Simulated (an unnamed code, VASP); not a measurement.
**Cross-check of HfS2 between VASP and the unnamed code**

Wanted: the spread between two codes on one cell, functional and k mesh.

Program: the unnamed code. Level of theory: plane waves, with VASP 6.6.1 beside it; single point at PBE, single point at RPBE and single point at PBE, spin-orbit coupling. Results are calculated unless marked as measured.

## (1) Set-up

The cell holds 6 atoms: 4 S and 2 Hf. Its edges and angles: a = 3.640 Å, b = 3.640 Å, c = 23.914 Å, α = 90.0°, β = 90.0°, γ = 120.0°. It derives from HfS2. Kind sheets cut from a layered crystal; sheets 2. Vacuum lies along c.

## (2) the unnamed code: single point, PBE

The unnamed code runs on its default PAW (the set named soft_2) files.

With cell and atoms fixed, the geometry can't cause a difference; cores, projectors, grids and the points listed under the comparison can.

input.yaml

```yaml
crystal:
  lattice:
    - [3.63966418, 0.0, 0.0]
    - [-1.81983209, 3.152041641, 0.0]
    - [0.0, 0.0, 23.9143686843]
  atoms:
    - { symbol: S, position: [0.333333333, 0.666666667, 0.686381016] }
    - { symbol: S, position: [0.666666667, 0.333333333, 0.566837563] }
    - { symbol: S, position: [0.333333333, 0.666666667, 0.433162437] }
    - { symbol: S, position: [0.666666667, 0.333333333, 0.313618984] }
    - { symbol: Hf, position: [0.0, 0.0, 0.62660929] }
    - { symbol: Hf, position: [0.0, 0.0, 0.37339071] }
hamiltonian:
  xc: pbe
  pseudopotentials: { kind: paw }
kpoints:
  mp_grid: { grid: [9, 9, 1] }
scf:
  occupations: { method: gaussian, width: 0.05 }
  n_extra_bands: 5
efield:
  axis: 3
  dipole_correction: true
  ramp_width: 0.04
output:
  forces: true
  eigenvalues: true
```

Launch:

```console
> dft run input.yaml --threads 4 --pin off --max-ram 9216MiB --backend cpu --events-out ev --progress --plain --runs-dir out
```

Numbers of over 12 decimals in the logs are rounded to 6 here.

The log of the run:

```text
scf.n_extra_bands = 5 over 38 filled bands (N_el = 76.0): the run solves 43 bands
Engine: dft, aarch64-unknown-linux-gnu
Pseudopotentials: kind: paw
Pseudopotential: S, paw, valence charge 6, recommended cutoff 420 eV (normal), S.paw
Pseudopotential: Hf, paw, valence charge 26, recommended cutoff 420 eV (normal), Hf.paw
Functional definition: PBE
  parameter kappa = 0.804
  parameter beta = 0.066725
  exchange = pbe_x(kappa = kappa, mu = beta*pi^2/3)
  correlation = pbe_c(beta = beta)
Crystal: 6 atoms, lattice volume = 274.355 Å³
Basis set: ecut = 420 eV, 5275 PW (Γ), exchange–correlation on 50×50×320 points (8 copies of the dense FFT grid, shifted against one another)
Bands: 43, of which v1, the nominal top of the filled ones, is band 38 counted from 1 (37 counted from 0)
Symmetry: 6 space group operations
k-points: 12 of 81 (time reversal used)
Non-local potential: S, projectors of the file, l = 0: 2, l = 1: 2, l = 2: 2
Non-local potential: Hf, projectors of the file, l = 0: 3, l = 1: 2, l = 2: 2, l = 3: 3
PAW form: soft (Blöchl's): semilocal exchange-correlation on the pseudo side does not see the compensation charge
PAW one-centre angular grid: S, 110 points (default); XC on 64 Gauss nodes
PAW one-centre angular grid: Hf, 590 points (default); XC on 64 Gauss nodes
Initial density: superposition of atomic densities (neutral atoms: chi_scale 0, normalization atom), corrected by the library's trained network
Initial wavefunctions: pseudopotential atomic-orbital guess
Functional: x = pbe(κ = 0.804, μ = 0.219515), c = pbe(β = 0.066725)
SCF iter   1: F=—  HF=-35060.384711 eV  |F-HF|=—  |Δ(HF+E_count)|=         —  Δρ=1.11e-3  dr2=5.66e-3  ethr=1.77e-3  p=0.000 e·Å  D=2.88e-15 V/Å  ΔV_dip=-0.00 eV  dr2_dipole=6.63e-9  V_vac-E_F(+/−)=5.70/5.70 eV  ⟨swp⟩=7.8  Hψ=2179  notcnv=0
efield: sawtooth ramp at fractional position 0.9800 (placed from the atoms, in the widest stretch of the axis that holds none; the zero of the levels goes with the place), width 0.0400; the density the first Hamiltonian is built on has a dipole p = 0.000 e·Å; the dipole correction subtracts the counter field D = 2.88e-15 V/Å, which shifts the + side's vacuum level by -0.00 eV against the − side's; the planar-averaged density in the ramp window peaks in size at 4.2e-5 e/Å³
preconditioner: auto → Resta (q_TF=auto, 2.203 Å⁻¹)  ε∞=3.5  [insulator: Δε(μ)=1.284 eV  Ē_g=10.946 eV  σ=0.050 eV  W_gap=1.00  n_scr=58 (ndim 8)  ℏωp=17.4 eV  f_vac=0.510  D(μ)=0.00/eV (n_scr^D=0)  ε∞_Penn≈3.5  vacuum switching on, ρ_ref=8.7e-3 e/Å³]
SCF iter   2: F=—  HF=-35060.385448 eV  |F-HF|=—  |Δ(HF+E_count)|=   7.37e-4  Δρ=6.16e-4  dr2=1.03e-3  ethr=7.45e-6  p=-0.000 e·Å  D=-1.54e-5 V/Å  ΔV_dip=0.00 eV  dr2_dipole=3.18e-10  V_vac-E_F(+/−)=5.73/5.73 eV  ⟨swp⟩=2.7  Hψ=1155  notcnv=0  defer=1
SCF iter   3: F=—  HF=-35060.385897 eV  |F-HF|=—  |Δ(HF+E_count)|=   4.49e-4  Δρ=3.11e-4  dr2=3.11e-4  ethr=1.36e-6  p=-0.000 e·Å  D=-1.22e-5 V/Å  ΔV_dip=0.00 eV  dr2_dipole=9.31e-10  V_vac-E_F(+/−)=5.72/5.72 eV  ⟨swp⟩=2.0  Hψ=634  notcnv=0  defer=1
SCF iter   4: F=—  HF=-35060.386248 eV  |F-HF|=—  |Δ(HF+E_count)|=   3.52e-4  Δρ=5.48e-5  dr2=1.26e-5  ethr=4.09e-7  p=-0.000 e·Å  D=-7.87e-7 V/Å  ΔV_dip=0.00 eV  dr2_dipole=6.32e-11  V_vac-E_F(+/−)=5.73/5.73 eV  ⟨swp⟩=2.2  Hψ=657  notcnv=0  defer=1
SCF iter   5: F=—  HF=-35060.386336 eV  |F-HF|=—  |Δ(HF+E_count)|=   8.79e-5  Δρ=2.74e-5  dr2=2.32e-6  ethr=1.66e-8  p=-0.000 e·Å  D=-2.28e-6 V/Å  ΔV_dip=0.00 eV  dr2_dipole=1.55e-10  V_vac-E_F(+/−)=5.73/5.73 eV  ⟨swp⟩=2.0  Hψ=960  notcnv=0  defer=1
SCF iter   6: F=—  HF=-35060.386337 eV  |F-HF|=—  |Δ(HF+E_count)|=   8.20e-7  Δρ=9.74e-6  dr2=3.45e-7  ethr=3.05e-9  p=0.000 e·Å  D=6.28e-7 V/Å  ΔV_dip=-0.00 eV  dr2_dipole=8.04e-11  V_vac-E_F(+/−)=5.73/5.73 eV  ⟨swp⟩=2.0  Hψ=960  notcnv=0  defer=1
SCF iter   7: F=—  HF=-35060.386337 eV  |F-HF|=—  |Δ(HF+E_count)|=   2.44e-7  Δρ=4.40e-6  dr2=1.13e-7  ethr=1.32e-10  p=-0.000 e·Å  D=-5.51e-7 V/Å  ΔV_dip=0.00 eV  dr2_dipole=1.74e-11  V_vac-E_F(+/−)=5.73/5.73 eV  ⟨swp⟩=11.5  Hψ=2567  notcnv=0
SCF iter   8: F=-35060.386337 eV  HF=-35060.386337 eV  |F-HF|=7.84e-9  |Δ(HF+E_count)|=   1.02e-7  Δρ=1.36e-6  dr2=6.32e-9  ethr=1.32e-10  p=0.000 e·Å  D=2.35e-7 V/Å  ΔV_dip=-0.00 eV  dr2_dipole=5.13e-12  V_vac-E_F(+/−)=5.73/5.73 eV  ⟨swp⟩=4.8  Hψ=1765  notcnv=0
SCF 1 converged in 8 iterations: F = -35060.386337 eV  dr2 = 6.32e-9
  greatest PAW one-centre occupation: 0.999 electrons in one spin orbital (limit 2), on the Hf atom at site 4 (counted from 0), in its partial waves of l = 0
SCF converged after 8 iterations
Free energy (F): -35060.386337 eV
Harris-Foulkes:  -35060.386337 eV  (|F-HF|=7.84e-9)
Internal energy: -35060.386337 eV  (E = F + TS)
E sigma→0 (E₀):  -35060.386337 eV
Fermi energy:    1.736883 eV
Dipole field:    D = -0.000002 V/Å  (p = -0.000004 e·Å, saw-weighted, corrected)
Work function:   Φ+ = 5.7332 eV   Φ− = 5.7331 eV
Levels:          The Fermi level and band energies are counted from a zero that moves with the ramp; work functions are not
--- Per-component energies (eV) ---
  E_band       = -1013.014714
  E_kinetic    = 1268.866927
  E_local      = -69562.804139  (includes V_loc(G=0)·N_el)
  E_nonlocal   = -2373.714115
  E_hartree    = 33852.929246
  E_xc         = -988.180221
  E_vxc        = -881.504375  (∫ρ·V_xc dr)
  E_paw        = -16254.864370  (= ΣΔE_a)
  E_vpaw       = 2830.278869  (= ΣTr[D̂ρ^β])
  E_aug_tail   = 0.000004  (compensation charges beyond the density's cutoff)
  E_efield     = 0.000000  (sawtooth field / dipole correction)
  E_vefield    = 0.000000  (∫n·V_field dr)
  E_ewald      = 18997.380331
  E_smearing   = -0.000000  (= −TS)
  E_closure    = -0.000000  (closes the sum)
  Σ components = -35060.386337   (vs F -35060.386337, Δ=0.00e0)
--- Forces (eV/Å), atoms counted from 1 ---
  atom   1  S      0.00000000    -0.00000000     0.26864538
  atom   2  S      0.00000000     0.00000000    -0.21492694
  atom   3  S      0.00000000    -0.00000000     0.21493119
  atom   4  S      0.00000000     0.00000000    -0.26864354
  atom   5  Hf     0.00000000     0.00000000     0.01744685
  atom   6  Hf    -0.00000000    -0.00000000    -0.01745127
  max |Σ_I F_I| component: 1.67e-6 eV/Å
--- Band table (eV; the first three rows and the last of 12) ---
  k-point 0: bands = [... 34 lower, 1.0450, 1.0450, 1.0893, 1.0893, 3.1377, 3.1377, 3.1526, 3.1526, ... 1 higher]
  k-point 1: bands = [... 34 lower, 0.3300, 0.7145, 0.7709, 0.8320, 3.1460, 3.1673, 3.5549, 3.5676, ... 1 higher]
  k-point 2: bands = [... 34 lower, 0.2218, 0.2881, 0.5141, 0.8098, 2.8577, 2.8955, 4.2645, 4.2818, ... 1 higher]
  k-point 11: bands = [... 34 lower, -0.7766, -0.6825, -0.6825, -0.5781, 3.8057, 3.8870, 4.6720, 4.6720, ... 1 higher]
```

Elapsed: 3.7 s, on 4 threads of Arm Neoverse V2, shared host; peak memory 0.62 GiB; 14 s of CPU time.

## (3) VASP: single point, PBE

The same cell, functional, mesh and smearing now go to VASP, with its own data sets and cutoff.

Lines of VASP's logs that name or quote its potential files are left out.

INCAR

```
SYSTEM = HfS2
PREC = Normal
ENCUT = 350
EDIFF = 1E-06
NELM = 120
ISMEAR = 0
SIGMA = 0.05
LREAL = .FALSE.
ALGO = Normal
GGA = PE
NBANDS = 22
LORBIT = 11
LWAVE = .FALSE.
LCHARG = .FALSE.
KPAR = 4
IDIPOL = 3
LDIPOL = .TRUE.
DIPOL = 0.5 0.5 0.5
LVHAR = .TRUE.
LVACPOTAV = .TRUE.
NEDOS = 1500
```

POSCAR

```
HfS2
1.0
    3.6396641800      0.0000000000      0.0000000000
   -1.8198320900      3.1520416410      0.0000000000
    0.0000000000      0.0000000000     23.9143686843
S Hf
4 2
Direct
    0.3333333330      0.6666666670      0.6863810160
    0.6666666670      0.3333333330      0.5668375630
    0.3333333330      0.6666666670      0.4331624370
    0.6666666670      0.3333333330      0.3136189840
    0.0000000000      0.0000000000      0.6266092900
    0.0000000000      0.0000000000      0.3733907100
```

KPOINTS

```
Automatic mesh
0
Gamma
9 9 1
0 0 0
```

Potentials, in the order of the species: S and Hf (PBE family, release 64).

Launch:

```console
> mpirun -np 4 vasp_std
```

The log of the run:

```text
[banner, memory and clock lines left out]
running    4 mpi-ranks, on    1 nodes
 distrk:  each k-point on    1 cores,    4 groups
 distr:  one band on    1 cores,    1 groups

 POSCAR found type information on POSCAR S Hf
 POSCAR found :  2 types and       6 ions
 LDA part: xc-table for (Slater+PW92), standard interpolation
 POSCAR, INCAR and KPOINTS ok, starting setup
 FFT: planning ... GRIDC
 FFT: planning ... GRID_SOFT
 FFT: planning ... GRID
 WAVECAR not read
 entering main loop
       N       E                     dE             d eps       ncg     rms          rms(c)
DAV:   1     0.181787551785E+03    0.18179E+03   -0.94748E+03   528   0.820E+02
DAV:   2    -0.253858496319E+02   -0.20717E+03   -0.19869E+03   824   0.186E+02
DAV:   3    -0.489547993894E+02   -0.23569E+02   -0.23308E+02   666   0.727E+01
DAV:   4    -0.496737195357E+02   -0.71892E+00   -0.71498E+00   698   0.150E+01
DAV:   5    -0.497033346729E+02   -0.29615E-01   -0.29595E-01   700   0.287E+00    0.214E+01
DAV:   6    -0.462416197580E+02    0.34617E+01   -0.93583E+00   624   0.116E+01    0.128E+01
DAV:   7    -0.459048696486E+02    0.33675E+00   -0.17420E+00   760   0.588E+00    0.279E+00
DAV:   8    -0.458884032876E+02    0.16466E-01   -0.14403E-01   690   0.190E+00    0.132E+00
DAV:   9    -0.458857829894E+02    0.26203E-02   -0.51452E-03   660   0.442E-01    0.765E-01
DAV:  10    -0.458842456002E+02    0.15374E-02   -0.33937E-03   640   0.307E-01    0.209E-01
DAV:  11    -0.458840861303E+02    0.15947E-03   -0.62950E-04   678   0.121E-01    0.726E-02
DAV:  12    -0.458840417367E+02    0.44394E-04   -0.80099E-05   660   0.442E-02    0.590E-02
DAV:  13    -0.458840562041E+02   -0.14467E-04   -0.26382E-04   612   0.668E-02    0.404E-02
DAV:  14    -0.458840717380E+02   -0.15534E-04   -0.11059E-05   688   0.191E-02    0.230E-02
DAV:  15    -0.458841278987E+02   -0.56161E-04   -0.66532E-06   600   0.112E-02    0.727E-03
DAV:  16    -0.458842317178E+02   -0.10382E-03   -0.19237E-05   582   0.165E-02    0.208E-02
DAV:  17    -0.458842735384E+02   -0.41821E-04   -0.62060E-06   584   0.886E-03    0.873E-03
DAV:  18    -0.458842838880E+02   -0.10350E-04   -0.44721E-06   546   0.889E-03    0.123E-02
DAV:  19    -0.458842930806E+02   -0.91926E-05   -0.54018E-07   394   0.410E-03    0.665E-03
DAV:  20    -0.458843258021E+02   -0.32722E-04   -0.18745E-06   436   0.570E-03    0.536E-03
DAV:  21    -0.458843435296E+02   -0.17727E-04   -0.79165E-07   408   0.336E-03    0.200E-03
DAV:  22    -0.458843492732E+02   -0.57436E-05   -0.22922E-07   356   0.172E-03    0.333E-03
DAV:  23    -0.458843532921E+02   -0.40188E-05   -0.30302E-07   372   0.154E-03    0.651E-04
DAV:  24    -0.458843537856E+02   -0.49357E-06   -0.48329E-08   288   0.925E-04
|                                                                             |
|           W    W    AA    RRRRR   N    N  II  N    N   GGGG   !!!           |
|           W    W   A  A   R    R  NN   N  II  NN   N  G    G  !!!           |
|           W    W  A    A  R    R  N N  N  II  N N  N  G       !!!           |
|           W WW W  AAAAAA  RRRRR   N  N N  II  N  N N  G  GGG   !            |
|           WW  WW  A    A  R   R   N   NN  II  N   NN  G    G                |
|           W    W  A    A  R    R  N    N  II  N    N   GGGG   !!!           |
|                                                                             |
|     Did not find any points to average over, which means that no vacuum     |
|     field-free region was found. Please increase the size of  your cell     |
|     in the dimension of the dipole correction to obtain accurate            |
|     workfunction values.                                                    |
|                                                                             |

   1 F= -.45884354E+02 E0= -.45884354E+02  d E =-.106101E-10
```

Hardware: 4 MPI ranks of AMD EPYC 7R43 (Zen 3), shared host.

OUTCAR, selected parts (step 3):

```text
ion  position               nearest neighbor table
   1  0.333  0.667  0.686-   5 2.54   5 2.54   5 2.54
   2  0.667  0.333  0.567-   5 2.54   5 2.54   5 2.54
   3  0.333  0.667  0.433-   6 2.54   6 2.54   6 2.54
   4  0.667  0.333  0.314-   6 2.54   6 2.54   6 2.54
   5  0.000  0.000  0.627-   1 2.54   1 2.54   1 2.54   2 2.54   2 2.54   2 2.54
   6  0.000  0.000  0.373-   4 2.54   4 2.54   4 2.54   3 2.54   3 2.54   3 2.54

  LATTYP: Found a hexagonal cell.
 ALAT       =     3.6396641800
 C/A-ratio  =     6.5704876883

 Subroutine GETGRP returns: Found 12 space group operations
 (whereof 12 operations were pure point group operations)

The static configuration has the point symmetry D_3d.

 Found     12 irreducible k-points:

   k-points           NKPTS =     12   k-points in BZ     NKDIM =     12   number of bands    NBANDS=     22

   dimension x,y,z NGX =    18 NGY =   18 NGZ =  112
   dimension x,y,z NGXF=    36 NGYF=   36 NGZF=  224

   ENCUT  =  350.0 eV  25.72 Ry    5.07 a.u.   5.55  5.55 36.48*2*pi/ulx,y,z

   NELECT =      32.0000    total number of electrons

 k-points in reciprocal lattice and weights: Automatic mesh
   0.00000000  0.00000000  0.00000000       0.012
   0.11111111  0.00000000  0.00000000       0.074
   0.22222222  0.00000000  0.00000000       0.074
   0.33333333  0.00000000  0.00000000       0.074
   0.44444444  0.00000000  0.00000000       0.074
   0.11111111  0.11111111  0.00000000       0.074
   0.22222222  0.11111111  0.00000000       0.148
   0.33333333  0.11111111  0.00000000       0.148
   0.44444444  0.11111111  0.00000000       0.074
   0.22222222  0.22222222  0.00000000       0.074
   0.33333333  0.22222222  0.00000000       0.148
   0.33333333  0.33333333  0.00000000       0.025

 dipolmoment           0.000000      0.000000      0.000000 electrons x Angstroem

 average (electrostatic) potential at core
       1 -92.0047       2 -92.0250       3 -92.0250       4 -92.0047       5 -43.0415
       6 -43.0415

 E-fermi :  -1.4660

 k-point     1 :       0.0000    0.0000    0.0000
  band No.  band energies     occupation
    ...
     12      -2.1050      2.00000
     13      -1.7224      2.00000
     14      -1.7224      2.00000
     15      -1.6781      2.00000
     16      -1.6781      2.00000
     17       0.3575      0.00000
     18       0.3575      0.00000
     19       0.3721      0.00000
     20       0.3721      0.00000
     21       1.1132      0.00000
    ...

 k-point     2 :       0.1111    0.0000    0.0000
  band No.  band energies     occupation
    ...
     12      -2.5442      2.00000
     13      -2.4341      2.00000
     14      -2.0503      2.00000
     15      -1.9939      2.00000
     16      -1.9334      2.00000
     17       0.3668      0.00000
     18       0.3874      0.00000
     19       0.7723      0.00000
     20       0.7848      0.00000
     21       1.3567      0.00000
    ...

 k-point     3 :       0.2222    0.0000    0.0000
  band No.  band energies     occupation
    ...
     12      -3.7404      2.00000
     13      -2.5388      2.00000
     14      -2.4726      2.00000
     15      -2.2466      2.00000
     16      -1.9525      2.00000
     17       0.0811      0.00000
     18       0.1182      0.00000
     19       1.4763      0.00000
     20       1.4933      0.00000
     21       1.8239      0.00000
    ...

  Total        0.4534044      0.4534044      1.2069704     -0.0000000      0.0000000      0.0000000
  in kB        2.6477937      2.6477937      7.0484726     -0.0000000      0.0000000      0.0000000
  external PRESSURE =       4.1146867 kB  Pullay stress =       0.0000000 kB

  energy-cutoff  :      350.00
  volume of cell :      274.35
      direct lattice vectors                 reciprocal lattice vectors
     3.639664180  0.000000000  0.000000000     0.274750623  0.158627346  0.000000000
    -1.819832090  3.152041641  0.000000000     0.000000000  0.317254692  0.000000000
     0.000000000  0.000000000 23.914368684     0.000000000  0.000000000  0.041815864

 POSITION                                       TOTAL-FORCE (eV/Angst)
 -----------------------------------------------------------------------------------
     -0.00000      2.10136     16.41437         0.000000      0.000000      0.169750
      1.81983      1.05068     13.55556        -0.000000      0.000000     -0.118674
     -0.00000      2.10136     10.35881         0.000000      0.000000      0.118674
      1.81983      1.05068      7.50000        -0.000000     -0.000000     -0.169750
      0.00000      0.00000     14.98497         0.000000     -0.000000      0.018712
      0.00000      0.00000      8.92940        -0.000000      0.000000     -0.018712
 -----------------------------------------------------------------------------------
    total drift:                               -0.000000     -0.000000     -0.000000

  FREE ENERGIE OF THE ION-ELECTRON SYSTEM (eV)
  ---------------------------------------------------
  free  energy   TOTEN  =       -45.8843537856 eV

  energy  without entropy=      -45.8843537856  energy(sigma->0) =      -45.88435379

 vacuum level on the upper side and lower side of the slab         4.714         4.714

 total charge
# of ion       s       p       d       tot
------------------------------------------
    1        1.341   2.430   0.000   3.771
    2        1.342   2.429   0.000   3.771
    3        1.342   2.429   0.000   3.771
    4        1.341   2.430   0.000   3.771
    5        0.490   0.648   1.931   3.069
    6        0.490   0.648   1.931   3.069
--------------------------------------------------
tot          6.345  11.014   3.861  21.221

[... 3 further parts left out ...]
```

The data set Hf keeps the semicore shell frozen, which is cheaper and a little less accurate.

## (4) Comparison

Known differences besides the potentials themselves: the data sets hold 76 valence electrons in the unnamed code (default PAW (the set named soft_2) files) and 32 in VASP; the cutoff is 420 eV in the unnamed code and 350 eV in VASP (PREC = Normal); VASP leaves aspherical gradient terms in its spheres out (LASPH is not set), the unnamed code keeps them. Total energies have different zeros and are not compared.

Compared:

```csv
quantity,unnamed code,VASP,difference
gap on the k mesh (eV),1.297,1.293,+0.005
```

Forces (eV/Å; atoms numbered as in POSCAR):

| atom | unnamed code x, y, z | VASP x, y, z |
| --- | --- | --- |
| S1 | 0.000, 0.000, 0.269 | 0.000, 0.000, 0.170 |
| S2 | 0.000, 0.000, -0.215 | 0.000, 0.000, -0.119 |
| S3 | 0.000, 0.000, 0.215 | 0.000, 0.000, 0.119 |
| S4 | 0.000, 0.000, -0.269 | 0.000, 0.000, -0.170 |
| Hf5 | 0.000, 0.000, 0.017 | 0.000, 0.000, 0.019 |
| Hf6 | 0.000, 0.000, -0.017 | 0.000, 0.000, -0.019 |

The forces differ by 46 meV/Å r.m.s., which is 66.4 % of the r.m.s. force of 0.07 eV/Å (both taken over all components). A gap on the mesh is an upper bound, since the band edges may lie between its points; neither run holds spin-orbit coupling, which can move the band edges of a compound of Hf.

## (5) Other set-ups

Further runs change the set-up of one program: the unnamed code's method, potentials or start, or VASP's data sets, cutoff or form of LDA. The table gives the unnamed code less VASP for each quantity, since a change that brings one quantity closer may part another.

```
                                        run  r.m.s. force difference (meV/Å)  gap on the k mesh (eV)
                                   as above                               46                  0.0046
   unnamed's larger PAW set (cutoff 620 eV)                               50                  0.0020
norm-conserving potentials (cutoff 1143 eV)                               46                  0.0034
```

Wall times of the further runs, in the table's order: the unnamed code 8.9 s and the unnamed code 20 s, on 4 threads of Arm Neoverse V2, shared host.

(Continued in part 2 of 2.)

[Lines on the potential files, build, host, timing and source positions are cut from VASP's logs without a mark.]

[Logs are printed without paths, hosts, clocks, repeated set-up lines and the standing remarks that a program may print on its own settings, such as how far it seeks lower states.]

[Hosts, paths, dates, database ids (printed as entryN), source tags and the programs' standing remarks are cut or masked in the printed files.]
